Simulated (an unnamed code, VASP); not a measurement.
**RbBr: VASP beside the unnamed code**

Wanted: the spread between two codes on one cell, functional and k mesh. The cell is taken from a series of runs on this material, whose earlier steps may have relaxed, scaled, displaced or heated it; both programs get it as it stands.

Main program and level: unnamed code; plane waves, with VASP 6.6.1 beside it; r2SCANh with an exact-exchange share of 0.1.

### 1. The structure

The structure is cubic, space group Fm-3m (No. 225). The conventional cell has a = 6.854 Å, b = 6.854 Å, c = 6.854 Å, α = 90.00°, β = 90.00°, γ = 90.00°. Nearest to Rb lie 6 Br at 3.43 Å. Nearest to Br lie 6 Rb at 3.43 Å. Farther neighbours and most contacts between anions are not listed.

### 2. The unnamed code: single point, r2SCANh with an exact-exchange share of 0.1

The unnamed code runs on its default PAW (the set named soft_2) files.

With cell and atoms fixed, the geometry can't cause a difference; cores, projectors, grids and the points listed under the comparison can.

Input file input.yaml:

```yaml
crystal:
  lattice:
    - [0.0, 3.427, 3.427]
    - [3.427, 0.0, 3.427]
    - [3.427, 3.427, 0.0]
  atoms:
    - { symbol: Rb, position: [0.0, 0.0, 0.0] }
    - { symbol: Br, position: [0.5, 0.5, 0.5] }
kpoints:
  mp_grid: { grid: [4, 4, 4] }
  band_path:
    path:
      - [0.0, 0.0, 0.0]
      - [0.5, 0.0, 0.5]
      - [0.625, 0.25, 0.625]
      - [0.375, 0.375, 0.75]
      - [0.5, 0.5, 0.5]
      - [0.5, 0.25, 0.75]
    npoints: 1
hamiltonian:
  xc: r2scanh
scf:
  occupations: { method: gaussian, width: 0.02 }
  n_extra_bands: 5
output:
  eigenvalues: true
  populations: true
```

On the command line:

```sh
$ dft run input.yaml --threads 8 --pin off --max-ram 16384MiB --backend cpu --events-out ev --progress --plain --runs-dir out
```

Numbers of over 12 decimals in the logs are rounded to 6 here.

The log of the run:

```text
scf.n_extra_bands = 5 over 8 filled bands (N_el = 16.0): the run solves 13 bands
Engine: dft, aarch64-unknown-linux-gnu
Pseudopotentials: kind: paw
Pseudopotential: Rb, paw, valence charge 9, recommended cutoff 500 eV (meta_gga), Rb.paw
Pseudopotential: Br, paw, valence charge 7, recommended cutoff 500 eV (meta_gga), Br.paw
Functional definition: r2SCANh
  parameter a = 0.1
  parameter k0 = 0.174
  parameter k1 = 0.065
  parameter a1 = 4.9479
  exchange = (1 - a)*r2scan_x(k0 = k0, k1 = k1, a1 = a1) + a*exact_x
  correlation = r2scan_c
Crystal: 2 atoms, lattice volume = 80.496 Å³
Basis set: ecut = 500 eV, 2085 PW (Γ), exchange–correlation on 144×144×144 points (64 copies of the dense FFT grid, shifted against one another)
Bands: 13, of which v1, the nominal top of the filled ones, is band 8 counted from 1 (7 counted from 0)
Symmetry: 48 space group operations
Space group: Fm-3m (ITA 225), of the structure as read, at distance tolerance 4.3e-5 Å
k-points: 8 of 64
Non-local potential: Rb, projectors of the file, l = 0: 3, l = 1: 2, l = 2: 2
Non-local potential: Br, projectors of the file, l = 0: 2, l = 1: 2, l = 2: 2
PAW form: soft (Blöchl's): semilocal exchange-correlation on the pseudo side does not see the compensation charge
PAW frozen core: Rb, regenerated for the run's functional, and the local potential with it (the file was generated under x = pbe(κ = 0.804, μ = 0.219515), c = pbe(β = 0.066725))
PAW frozen core: Br, regenerated for the run's functional, and the local potential with it (the file was generated under x = pbe(κ = 0.804, μ = 0.219515), c = pbe(β = 0.066725))
PAW one-centre angular grid: Rb, 302 points (default); XC on 160 Gauss nodes
PAW one-centre angular grid: Br, 302 points (default); XC on 160 Gauss nodes
Initial density: superposition of atomic densities (neutral atoms: chi_scale 0, normalization atom), corrected by the library's trained network
Initial wavefunctions: pseudopotential atomic-orbital guess
Functional: x = r2scan, c = r2scan; τ floored in thin density (d = 2e-4 eV/Å³), warm-up for x = 0.9 r2scan + 0.1 exact, c = r2scan; τ floored in thin density (d = 2e-4 eV/Å³)
SCF iter   1: F=—  HF=-6074.811596 eV  |F-HF|=—  |Δ(HF+E_count)|=         —  Δρ=2.69e-3  dr2=2.40e-3  dr2_τ=2.64e-3  ethr=1.77e-3  ⟨swp⟩=2.4  Hψ=788  notcnv=0
preconditioner: auto → none  [insulator: Δε(μ)=5.049 eV  Ē_g=14.576 eV  σ=0.020 eV  W_gap=1.00  n_scr=14 (ndim 8)  ℏωp=15.5 eV  f_vac=0.082  D(μ)=0.00/eV (n_scr^D=0)]
SCF iter   2: F=-6074.827890 eV  HF=-6074.827678 eV  |F-HF|=2.12e-4  |Δ(HF+E_count)|=   1.61e-2  Δρ=1.37e-3  dr2=4.64e-4  dr2_τ=9.18e-5  ethr=1.50e-5  ⟨swp⟩=6.0  Hψ=364  notcnv=0  defer=2
SCF 1 stopped early in 2 iterations: F = -6074.827890 eV  dr2 = 4.64e-4
  greatest PAW one-centre occupation: 0.973 electrons in one spin orbital (limit 2), on the Rb atom at site 0 (counted from 0), in its partial waves of l = 0
Initial density: handed on by an earlier stage of this run
Initial wavefunctions: those handed on with the density
Functional: x = 0.9 r2scan + 0.1 exact, c = r2scan; τ floored in thin density (d = 2e-4 eV/Å³)
Frozen-core exchange: fock
SCF iter   1: F=—  HF=-6074.527512 eV  |F-HF|=—  |Δ(HF+E_count)|=         —  Δρ=1.61e-3  dr2=1.02e-3  dr2_τ=4.98e-4  ethr=2.90e-5  ⟨swp⟩=5.1  Hψ=367  notcnv=0
preconditioner: auto → none  [insulator: Δε(μ)=5.606 eV  Ē_g=15.360 eV  σ=0.020 eV  W_gap=1.00  n_scr=14 (ndim 8)  ℏωp=15.5 eV  f_vac=0.082  D(μ)=0.00/eV (n_scr^D=0)]
SCF iter   2: F=—  HF=-6074.527464 eV  |F-HF|=—  |Δ(HF+E_count)|=   4.74e-5  Δρ=7.92e-4  dr2=2.93e-4  dr2_τ=2.77e-5  ethr=5.80e-6  ⟨swp⟩=2.0  Hψ=200  notcnv=0
iter 3 solved again at ethr=2.04e-8 eV; its pass at ethr=1.25e-6 eV (dr2=3.27e-6 eV) is discarded
SCF iter   3: F=—  HF=-6074.527482 eV  |F-HF|=—  |Δ(HF+E_count)|=   1.79e-5  Δρ=6.49e-5  dr2=7.30e-6  dr2_τ=8.07e-7  ethr=2.04e-8  ⟨swp⟩=3.0  Hψ=402  notcnv=0
SCF iter   4: F=—  HF=-6074.527548 eV  |F-HF|=—  |Δ(HF+E_count)|=   6.59e-5  Δρ=1.90e-5  dr2=4.11e-7  dr2_τ=1.15e-8  ethr=2.04e-8  ⟨swp⟩=3.6  Hψ=229  notcnv=0
SCF iter   5: F=-6074.527548 eV  HF=-6074.527548 eV  |F-HF|=2.35e-9  |Δ(HF+E_count)|=   1.41e-8  Δρ=5.75e-6  dr2=4.03e-8  dr2_τ=5.14e-9  ethr=2.42e-9  ⟨swp⟩=3.4  Hψ=243  notcnv=0  defer=1
SCF 2 converged in 5 iterations: F = -6074.527548 eV  dr2 = 4.03e-8
hybrid outer 1: dexx = +7.436e-5 eV, tail = 3.23e-7 eV
Frozen-core exchange: fock
SCF iter   1: F=—  HF=-6074.527569 eV  |F-HF|=—  |Δ(HF+E_count)|=         —  Δρ=7.52e-6  dr2=3.01e-8  dr2_τ=3.81e-8  ethr=1.01e-8  ⟨swp⟩=6.5  Hψ=348  notcnv=0
preconditioner: auto → none  [insulator: Δε(μ)=5.596 eV  Ē_g=15.360 eV  σ=0.020 eV  W_gap=1.00  n_scr=14 (ndim 8)  ℏωp=15.5 eV  f_vac=0.082  D(μ)=0.00/eV (n_scr^D=0)]
SCF iter   2: F=-6074.527569 eV  HF=-6074.527569 eV  |F-HF|=5.73e-11  |Δ(HF+E_count)|=   5.16e-9  Δρ=3.74e-6  dr2=4.13e-9  dr2_τ=5.76e-10  ethr=1.88e-10  ⟨swp⟩=2.8  Hψ=180  notcnv=0
SCF 3 converged in 2 iterations: F = -6074.527569 eV  dr2 = 4.13e-9
hybrid outer 2: dexx = +2.629e-9 eV, tail = 1.00e-8 eV, Δε = 1.79e-4 eV (about 2.81e-5 eV left of the loop's levels)
NSCF: frozen V_eff on 6 k-points
hybrid SCF converged: 2 outer / 7 inner (+2 warm-up), last move |dexx| = 2.63e-9 eV, tail = 1.00e-8 eV
Stability not checked: this state was not tested for a lower state beside it, because the functional holds exact exchange (a hybrid, or Hartree-Fock), whose exchange loop this test does not read (fock_operator; see scf.lower_state_search)
Free energy (F): -6074.527569 eV
Frozen-core exchange: fock
Harris-Foulkes:  -6074.527569 eV  (|F-HF|=5.73e-11)
Internal energy: -6074.527569 eV  (E = F + TS)
E sigma→0 (E₀):  -6074.527569 eV
Fermi energy:    3.173152 eV
--- Per-component energies (eV) ---
  E_band       = -127.424451
  E_kinetic    = 328.126548
  E_local      = -798.854613  (includes V_loc(G=0)·N_el)
  E_nonlocal   = 241.937977
  E_hartree    = 206.403810
  E_xc         = -342.068842
  E_vxc        = -241.649525  (∫ρ·V_xc dr)
  E_exx        = -15.976900  (= α·E_x^exact, valence–valence)
  E_paw        = -4923.215006  (= ΣΔE_a)
  E_vpaw       = -50.008664  (= ΣTr[D̂ρ^β])
  E_aug_tail   = -0.000000  (compensation charges beyond the density's cutoff)
  E_vtau       = 12.169429  (kinetic-family band-sum trace: ∫τ·v_τ [+ j·A + Jᵃ·Aᵃ] dr)
  E_ewald      = -770.339449
  E_core_change = -0.541094  (= ΣΔE_core)
  E_smearing   = -0.000000  (= −TS)
  E_closure    = -0.000000  (closes the sum)
  Σ components = -6074.527569   (vs F -6074.527569, Δ=9.09e-13)
--- Band table (eV; the first three rows and the last of 8) ---
  k-point 0: bands = [... 4 lower, -8.5155, 0.3753, 0.3753, 0.3753, 5.9710, 8.9559, 8.9559, 8.9559, ... 1 higher]
  k-point 1: bands = [... 4 lower, -8.4858, -0.1838, 0.1890, 0.1890, 7.2413, 8.7299, 9.7189, 9.7189, ... 1 higher]
  k-point 2: bands = [... 4 lower, -8.4564, -0.6284, 0.0162, 0.0162, 8.3161, 9.3535, 11.3554, 11.3554, ... 1 higher]
  k-point 7: bands = [... 4 lower, -8.4918, -0.1224, 0.0103, 0.0103, 8.6276, 8.6276, 10.1969, 10.5405, ... 1 higher]
--- Löwdin populations: 2 sites ---
  site symbol       q [e]
     0     Rb      8.2623
     1     Br      7.6900
  spilling = 0.002986 (of n_electrons = 16.000000)
```

Wall time 6 s (8 threads of Arm Neoverse V2, shared host); peak memory 1.2 GiB.

The column dr2 measures how far the density is from self-consistency, as an energy; F and HF (Harris–Foulkes) agree once it is small.

### 3. VASP: single point, r2SCANh with an exact-exchange share of 0.1

The same cell, functional, mesh and smearing now go to VASP, with its own data sets.

Lines of VASP's logs that name or quote its potential files are left out.

The run reads the wave functions of an earlier VASP run, which isn't shown here.

Input file INCAR:

```
SYSTEM = RbBr
PREC = Accurate
ENCUT = 400
EDIFF = 1E-06
NELM = 100
ISMEAR = 0
SIGMA = 0.02
LREAL = .FALSE.
ALGO = Normal
LHFCALC = .TRUE.
AEXX = 0.1
METAGGA = R2SCAN
LASPH = .TRUE.
NBANDS = 14
PRECFOCK = Fast
LORBIT = 11
LWAVE = .FALSE.
LCHARG = .FALSE.
KPAR = 8
ISIF = 2
```

Input file POSCAR:

```
RbBr
1.0
    0.0000000000      3.4270000000      3.4270000000
    3.4270000000      0.0000000000      3.4270000000
    3.4270000000      3.4270000000      0.0000000000
Rb Br
1 1
Direct
    0.0000000000      0.0000000000      0.0000000000
    0.5000000000      0.5000000000      0.5000000000
```

Input file KPOINTS:

```
Automatic mesh
0
Gamma
4 4 4
0 0 0
```

Potentials, in the order of the species: Rb_sv and Br (PBE family, release 64).

On the command line:

```sh
$ mpirun -np 8 vasp_std
```

The log of the run:

```text
[banner, memory and clock lines left out]
running    8 mpi-ranks, on    1 nodes
 distrk:  each k-point on    1 cores,    8 groups
 distr:  one band on    1 cores,    1 groups

 POSCAR found type information on POSCAR RbBr
 POSCAR found :  2 types and       2 ions
|                                                                             |
|           W    W    AA    RRRRR   N    N  II  N    N   GGGG   !!!           |
|           W    W   A  A   R    R  NN   N  II  NN   N  G    G  !!!           |
|           W    W  A    A  R    R  N N  N  II  N N  N  G       !!!           |
|           W WW W  AAAAAA  RRRRR   N  N N  II  N  N N  G  GGG   !            |
|           WW  WW  A    A  R   R   N   NN  II  N   NN  G    G                |
|           W    W  A    A  R    R  N    N  II  N    N   GGGG   !!!           |
|                                                                             |
|     For optimal performance we recommend to set                             |
|       NCORE = 2 up to number-of-cores-per-socket                            |
|     NCORE specifies how many cores store one orbital (NPAR=cpu/NCORE).      |
|     This setting can greatly improve the performance of VASP for DFT.       |
|     The default, NCORE=1 might be grossly inefficient on modern             |
|     multi-core architectures or massively parallel machines. Do your        |
|     Unfortunately you need to use the default for GW and RPA                |
|     calculations (for HF NCORE is supported but not extensively tested      |
|     yet).                                                                   |
|                                                                             |

|                                                                             |
|               ----> ADVICE to this user running VASP <----                  |
|                                                                             |
|     You enforced a specific xc type in the INCAR file but a different       |
|     [... a line on the potential file left out ...]
|     I HOPE YOU KNOW WHAT YOU ARE DOING!                                     |
|                                                                             |

 LDA part: xc-table for (None), standard interpolation
 found WAVECAR, reading the header
 POSCAR, INCAR and KPOINTS ok, starting setup
 FFT: planning ... GRIDC
 FFT: planning ... GRID_SOFT
 FFT: planning ... GRID
 reading WAVECAR
 the WAVECAR file was read successfully
 initial charge from wavefunction
 entering main loop
       N       E                     dE             d eps       ncg     rms          rms(c)
DAV:   1    -0.293076953058E+02   -0.29308E+02   -0.32359E-01   224   0.552E+00    0.113E+00
DAV:   2    -0.293104178260E+02   -0.27225E-02   -0.15193E-02   348   0.689E-01    0.722E-01
DAV:   3    -0.293104844398E+02   -0.66614E-04   -0.49014E-04   348   0.154E-01    0.444E-01
DAV:   4    -0.293105812341E+02   -0.96794E-04   -0.13859E-04   352   0.856E-02    0.275E-01
DAV:   5    -0.293106402600E+02   -0.59026E-04   -0.30726E-05   342   0.458E-02    0.170E-01
DAV:   6    -0.293106681127E+02   -0.27853E-04   -0.99432E-06   342   0.279E-02    0.105E-01
DAV:   7    -0.293106799808E+02   -0.11868E-04   -0.38153E-06   294   0.181E-02    0.654E-02
DAV:   8    -0.293106847251E+02   -0.47443E-05   -0.14514E-06   214   0.120E-02    0.404E-02
DAV:   9    -0.293106865466E+02   -0.18215E-05   -0.11082E-06   218   0.974E-03    0.252E-02
DAV:  10    -0.293106871609E+02   -0.61429E-06   -0.45737E-07   166   0.610E-03
   1 F= -.29310687E+02 E0= -.29310687E+02  d E =-.197102E-14
```

Hardware: 8 MPI ranks of AMD EPYC 9R45 (Zen 5), shared host.

Parts of OUTCAR (step 3):

```text
ion  position               nearest neighbor table
   1  0.000  0.000  0.000-   2 3.43   2 3.43   2 3.43   2 3.43   2 3.43   2 3.43
   2  0.500  0.500  0.500-   1 3.43   1 3.43   1 3.43   1 3.43   1 3.43   1 3.43

  LATTYP: Found a face centered cubic cell.
 ALAT       =     6.8540000000

 Subroutine GETGRP returns: Found 48 space group operations
 (whereof 48 operations were pure point group operations)

The static configuration has the point symmetry O_h .

 Found      8 irreducible k-points:

   k-points           NKPTS =      8   k-points in BZ     NKDIM =     64   number of bands    NBANDS=     14

   dimension x,y,z NGX =    32 NGY =   32 NGZ =   32
   dimension x,y,z NGXF=    64 NGYF=   64 NGZF=   64

   ENCUT  =  400.0 eV  29.40 Ry    5.42 a.u.   7.90  7.90  7.90*2*pi/ulx,y,z

   NELECT =      16.0000    total number of electrons

 k-points in reciprocal lattice and weights: Automatic mesh
   0.00000000  0.00000000  0.00000000       0.016
   0.25000000  0.00000000  0.00000000       0.125
   0.50000000  0.00000000  0.00000000       0.062
   0.25000000  0.25000000  0.00000000       0.094
   0.50000000  0.25000000  0.00000000       0.375
  -0.25000000  0.25000000  0.00000000       0.188
   0.50000000  0.50000000  0.00000000       0.047
  -0.25000000  0.50000000  0.25000000       0.094

  exchange ACFDT corr.  =         0.00000000  see jH, gK, PRB 81, 115126

 average (electrostatic) potential at core
       1 -40.6684       2 -67.4640

 E-fermi :  -2.5045

 k-point     1 :       0.0000    0.0000    0.0000
  band No.  band energies     occupation
    ...
      4     -11.4740      2.00000
      5     -11.4740      2.00000
      6      -2.6071      2.00000
      7      -2.6071      2.00000
      8      -2.6071      2.00000
      9       2.9951      0.00000
     10       5.9806      0.00000
     11       5.9806      0.00000
     12       5.9806      0.00000
     13       7.0716      0.00000
    ...

 k-point     2 :       0.2500    0.0000    0.0000
  band No.  band energies     occupation
    ...
      4     -11.4767      2.00000
      5     -11.4453      2.00000
      6      -3.1648      2.00000
      7      -2.7934      2.00000
      8      -2.7934      2.00000
      9       4.2625      0.00000
     10       5.7557      0.00000
     11       6.7453      0.00000
     12       6.7453      0.00000
     13       7.9782      0.00000
    ...

 k-point     3 :       0.5000    0.0000    0.0000
  band No.  band energies     occupation
    ...
      4     -11.4793      2.00000
      5     -11.4169      2.00000
      6      -3.6085      2.00000
      7      -2.9663      2.00000
      8      -2.9663      2.00000
      9       5.3376      0.00000
     10       6.3731      0.00000
     11       8.3802      0.00000
     12       8.3802      0.00000
     13       8.9537      0.00000
    ...

  Total        0.2064778      0.2064778      0.2064778     -0.0000000      0.0000000      0.0000000
  in kB        4.1097137      4.1097137      4.1097137     -0.0000000      0.0000000      0.0000000
  external PRESSURE =       4.1097137 kB  Pullay stress =       0.0000000 kB

  energy-cutoff  :      400.00
  volume of cell :       80.50
      direct lattice vectors                 reciprocal lattice vectors
     0.000000000  3.427000000  3.427000000    -0.145900204  0.145900204  0.145900204
     3.427000000  0.000000000  3.427000000     0.145900204 -0.145900204  0.145900204
     3.427000000  3.427000000  0.000000000     0.145900204  0.145900204 -0.145900204

 POSITION                                       TOTAL-FORCE (eV/Angst)
 -----------------------------------------------------------------------------------
      0.00000      0.00000      0.00000         0.000000     -0.000000      0.000000
      3.42700      3.42700      3.42700        -0.000000      0.000000     -0.000000
 -----------------------------------------------------------------------------------
    total drift:                               -0.000000      0.000000      0.000000

  FREE ENERGIE OF THE ION-ELECTRON SYSTEM (eV)
  ---------------------------------------------------
  free  energy   TOTEN  =       -29.3106871609 eV

  energy  without entropy=      -29.3106871609  energy(sigma->0) =      -29.31068716

 total charge
# of ion       s       p       d       tot
------------------------------------------
    1        1.941   5.427   0.020   7.388
    2        1.592   3.344   0.001   4.937
--------------------------------------------------
tot          3.533   8.771   0.021  12.325

[... 3 further parts left out ...]
```

The k-mesh is coarse for unscreened exact exchange, which converges slowly with it.

### 4. Comparison

Known differences besides the potentials themselves: exact exchange at q = 0 is treated differently, which shows on coarse meshes; VASP keeps PBE cores, the unnamed code makes them for the functional; the cutoff is 500 eV in the unnamed code and 400 eV in VASP; VASP takes a coarser grid for exact exchange (PRECFOCK = Fast). Total energies have different zeros and are not compared.

The two programs side by side:

| quantity | unnamed code | VASP | difference |
| --- | --- | --- | --- |
| gap on the k mesh (eV) | 5.596 | 5.602 | -0.007 |

A gap on the mesh is an upper bound, since the band edges may lie between its points.

### 5. Results

```yaml
difference_in_gap_on_the_k_mesh_single_point_r2scanh_with_an_exact_exchange_share_of_0p1: -0.0065 eV
```

In words: The difference in gap on the k mesh is -0.0065 eV (single point, r2SCANh with an exact-exchange share of 0.1), within the 0.08 eV picked in this series as the mark of a large difference. How closely two codes agree says nothing of how well the functional describes the real material.

[Lines on the potential files, build, host, timing and source positions are cut from VASP's logs without a mark.]

[Logs are printed without paths, hosts, clocks, repeated set-up lines and the standing remarks that a program may print on its own settings, such as how far it seeks lower states.]

[Hosts, paths, dates, database ids (printed as entryN), source tags and the programs' standing remarks are cut or masked in the printed files.]

[VASP runs that did not converge can be left out without a line of their own.]
